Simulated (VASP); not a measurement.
# AlN in VASP: a series of runs, part 3 of 3

VASP 6.6.1.

## Step 4: Single point, PBE

The input, INCAR:

```
PREC = Accurate
ENCUT = 600
EDIFF = 1E-6
ISMEAR = -1
SIGMA = 0.01
LREAL = Auto
LASPH = True
NELM = 120
ALGO = Normal
ISIF = 2
LWAVE = False
LCHARG = False
GGA = PE
NBANDS = 86
GGA_COMPAT = False
```

The input, KPOINTS:

```
Automatic mesh
0
Gamma
  1 1 1
  0.25 0.25 0.25
```

The input, POSCAR:

```
AlN
1.0
    6.2604124029      0.0000000578      0.0000000000
   -3.1302062515      5.4216761502      0.0000000000
    0.0000000000      0.0000000000     10.0361163407
Al N
16 16
Direct
    0.3337077749      0.1675379517      0.2503282107
    0.1666645241      0.3345967924      0.5003263330
    0.3337390428      0.1675386709      0.7503508083
    0.1666126080      0.3345569881      1.0003369708
    0.3336902596      0.6675009945      0.2503334171
    0.1666343638      0.8345922345      0.5003643124
    0.3337535537      0.6675825259      0.7503596660
    0.1666210637      0.8345576449      1.0003345281
    0.8336949800      0.1675364941      0.2503128139
    0.6666485463      0.3346020471      0.5003496944
    0.8337128829      0.1675323474      0.7503665873
    0.6666261465      0.3345642871      1.0003374277
    0.8336672041      0.6675123943      0.2503387053
    0.6666416861      0.8345852088      0.5003523918
    0.8337257358      0.6675600243      0.7503482067
    0.6666062816      0.8345836131      1.0003358675
    0.3321897260      0.1690634671      0.4402440739
    0.1681673842      0.3330573470      0.1902474055
    0.3321638181      0.1690229568      0.9402628930
    0.1681113676      0.3330104826      0.6902528963
    0.3321877576      0.6690448540      0.4402544620
    0.1681793608      0.8330655458      0.1902597570
    0.3321738782      0.6690294865      0.9402752142
    0.1681041214      0.8330299988      0.6902855086
    0.8321621056      0.1690480550      0.4402381597
    0.6681488361      0.3330484481      0.1902560474
    0.8321572251      0.1690129955      0.9402798401
    0.6680777673      0.3330195993      0.6902555035
    0.8321641549      0.6690487000      0.4402464798
    0.6681549605      0.8330550088      0.1902499834
    0.8321524359      0.6690390426      0.9402673372
    0.6680960099      0.8330039298      0.6902665362
```

Potentials or basis: VASP PAW PBE potentials, release 64 (Al, N).

On the command line:

```sh
$ cat potpaw_PBE.64/Al/POTCAR potpaw_PBE.64/N/POTCAR > POTCAR
$ mpirun -np 1 vasp_std > vasp.out
```

OUTCAR:

```text
PREC = Accurate
   ENCUT = 600
   EDIFF = 1E-6
   ISMEAR = -1
   LREAL = Auto
   LASPH = True
   NELM = 120
   ISIF = 2
   GGA = PE

 ion  position               nearest neighbor table
   1  0.334  0.168  0.250-  18 1.89  17 1.91  26 1.91  22 1.91  12 3.09   8 3.09  10 3.09   6 3.09
                             4 3.09   2 3.09  13 3.13   5 3.13   9 3.13   9 3.13   5 3.13  13 3.13
   2  0.167  0.335  0.500-  17 1.89  20 1.91  21 1.91  25 1.91   5 3.09   9 3.09  11 3.09   7 3.09
                             1 3.09   3 3.09  10 3.13  14 3.13   6 3.13   6 3.13  14 3.13  10 3.13
   3  0.334  0.168  0.750-  20 1.89  19 1.91  28 1.91  24 1.91  12 3.09   6 3.09  10 3.09   8 3.09
                             4 3.09   2 3.09   7 3.13  11 3.13  15 3.13  15 3.13  11 3.13   7 3.13
   4  0.167  0.335  0.000-  19 1.89  18 1.91  27 1.91  23 1.91  11 3.09   9 3.09   5 3.09   7 3.09
                             1 3.09   3 3.09  16 3.13  12 3.13   8 3.13   8 3.13  12 3.13  16 3.13
   5  0.334  0.668  0.250-  22 1.89  21 1.91  18 1.91  30 1.91   2 3.09  16 3.09   4 3.09  14 3.09
                             8 3.09   6 3.09  13 3.13   1 3.13   9 3.13   9 3.13   1 3.13  13 3.13
   6  0.167  0.835  0.500-  21 1.89  24 1.91  29 1.91  17 1.91  15 3.09   3 3.09  13 3.09   1 3.09
[... 275 lines left out ...]
      5      -7.5793      2.00000
      6      -7.5792      2.00000
[... 463 lines left out ...]
     75      12.9580      0.00000
     76      12.9771      0.00000
 [bands above 76 left out]

------------------------ aborting loop because EDIFF is reached ----------------------------------------

  FORCE on cell =-STRESS in cart. coord.  units (eV):
  Direction    XX          YY          ZZ          XY          YZ          ZX
  --------------------------------------------------------------------------------------
  -------------------------------------------------------------------------------------
  Total       -4.0950406     -6.1466676      4.9278846     -1.7509459     -0.0130597     -0.0036782
  in kB      -19.2604571    -28.9100010     23.1776238     -8.2353317     -0.0614244     -0.0172997
  external PRESSURE =      -8.3309447 kB  Pullay stress =       0.0000000 kB

 VOLUME and BASIS-vectors are now :
 -----------------------------------------------------------------------------
  energy-cutoff  :      600.00
  volume of cell :      340.65
      direct lattice vectors                 reciprocal lattice vectors
     6.260412403  0.000000058  0.000000000     0.159733885  0.092222403  0.000000000
    -3.130206252  5.421676150  0.000000000    -0.000000002  0.184444804  0.000000000
     0.000000000  0.000000000 10.036116341     0.000000000  0.000000000  0.099640136

 POSITION                                       TOTAL-FORCE (eV/Angst)
 -----------------------------------------------------------------------------------
      1.56472      0.90834      2.51232         0.114111     -0.070700      0.003143
     -0.00397      1.81408      5.02133        -0.116987      0.063191      0.004258
      1.56491      0.90834      7.53061         0.105982     -0.069379      0.000564
     -0.00417      1.81386      0.00338        -0.110853      0.065990      0.004044
     -0.00038      3.61897      2.51238         0.113445     -0.064326      0.002654
     -1.56925      4.52489      5.02171        -0.112234      0.065094     -0.002001
[... 24 lines left out ...]
      3.11539      3.62731      9.43663         0.174710     -0.100135     -0.004263
      1.57508      4.51628      6.92760        -0.169964      0.108727     -0.001478
 -----------------------------------------------------------------------------------
    total drift:                                0.010686     -0.039401     -0.030179

  FREE ENERGIE OF THE ION-ELECTRON SYSTEM (eV)
  ---------------------------------------------------
  free  energy   TOTEN  =      -241.3398719758 eV

  energy  without entropy=     -241.3398719758  energy(sigma->0) =     -241.33987198
```

OSZICAR:

```text
N       E                     dE             d eps       ncg     rms          rms(c)
DAV:   1     0.598073768701E+03    0.59807E+03   -0.64716E+04  1032   0.151E+03
DAV:   2    -0.216589513580E+03   -0.81466E+03   -0.78230E+03  1332   0.294E+02
DAV:   3    -0.276430426479E+03   -0.59841E+02   -0.59470E+02  1256   0.891E+01
DAV:   4    -0.277339058327E+03   -0.90863E+00   -0.90550E+00  1248   0.115E+01
DAV:   5    -0.277357486994E+03   -0.18429E-01   -0.18411E-01  1256   0.155E+00    0.336E+01
DAV:   6    -0.241295373750E+03    0.36062E+02   -0.15263E+02  1200   0.363E+01    0.117E+01
DAV:   7    -0.241442164161E+03   -0.14679E+00   -0.45022E+00  1248   0.729E+00    0.795E+00
DAV:   8    -0.241344503494E+03    0.97661E-01   -0.33191E-01  1216   0.267E+00    0.103E+00
DAV:   9    -0.241335862862E+03    0.86406E-02   -0.58033E-02  1296   0.657E-01    0.584E-01
DAV:  10    -0.241340706587E+03   -0.48437E-02   -0.19913E-02  1248   0.404E-01    0.293E-01
DAV:  11    -0.241339848555E+03    0.85803E-03   -0.36360E-03  1240   0.177E-01    0.627E-02
DAV:  12    -0.241339871631E+03   -0.23076E-04   -0.11441E-04  1200   0.422E-02    0.290E-02
DAV:  13    -0.241339869330E+03    0.23012E-05   -0.30204E-05  1288   0.186E-02    0.126E-02
DAV:  14    -0.241339871827E+03   -0.24971E-05   -0.68059E-06  1152   0.980E-03    0.757E-03
DAV:  15    -0.241339871976E+03   -0.14914E-06   -0.18541E-06   856   0.494E-03
   1 F= -.24133987E+03 E0= -.24133987E+03  d E =-.762741E-12
```

It took 8.9 min on 1 thread of Intel Xeon Platinum 8175M at 2.50GHz (Skylake/Cascade Lake), shared host; peak memory 0.5 GiB.

What came out:

```yaml
Free_energy: -241.3399 eV
Pressure: -0.8 GPa
Largest_force: 0.203 eV/Å
Band_gap_on_the_k_mesh: 5.74 eV
```

Forces in eV/Å, atoms in the order of the input:
```
Al   0.114 -0.071  0.003
Al  -0.117  0.063  0.004
Al   0.106 -0.069  0.001
Al  -0.111  0.066  0.004
Al   0.113 -0.064  0.003
Al  -0.112  0.065 -0.002
Al   0.109 -0.078  0.000
Al  -0.114  0.066  0.006
Al   0.115 -0.070  0.006
Al  -0.113  0.063  0.000
Al   0.111 -0.068 -0.003
Al  -0.115  0.067  0.005
Al   0.118 -0.065  0.000
Al  -0.115  0.067  0.000
Al   0.110 -0.074  0.003
Al  -0.111  0.062  0.007
N    0.174 -0.101  0.000
N   -0.175  0.101 -0.002
N    0.174 -0.099 -0.003
N   -0.172  0.107  0.001
N    0.171 -0.098 -0.001
N   -0.177  0.100 -0.003
N    0.172 -0.100 -0.006
N   -0.169  0.105 -0.005
N    0.176 -0.099  0.000
N   -0.174  0.103 -0.004
N    0.173 -0.097 -0.006
N   -0.165  0.106  0.001
N    0.175 -0.099  0.002
N   -0.175  0.102 -0.002
N    0.175 -0.100 -0.004
N   -0.170  0.109 -0.001
```

Levels at points of the mesh, in eV from the valence-band top:
| k point | band 62 | band 63 | band 64 | band 65 | band 66 | band 67 |
| --- | --- | --- | --- | --- | --- | --- |
| (0.25, 0.25, 0.25) | -0.37 | -0.26 | 0.00 | 5.79 | 6.35 | 6.49 |

Caveat: the k points lie up to 1.16 Å⁻¹ apart; a shifted mesh leaves out Γ, where band edges can lie. A k mesh can miss the band edges.
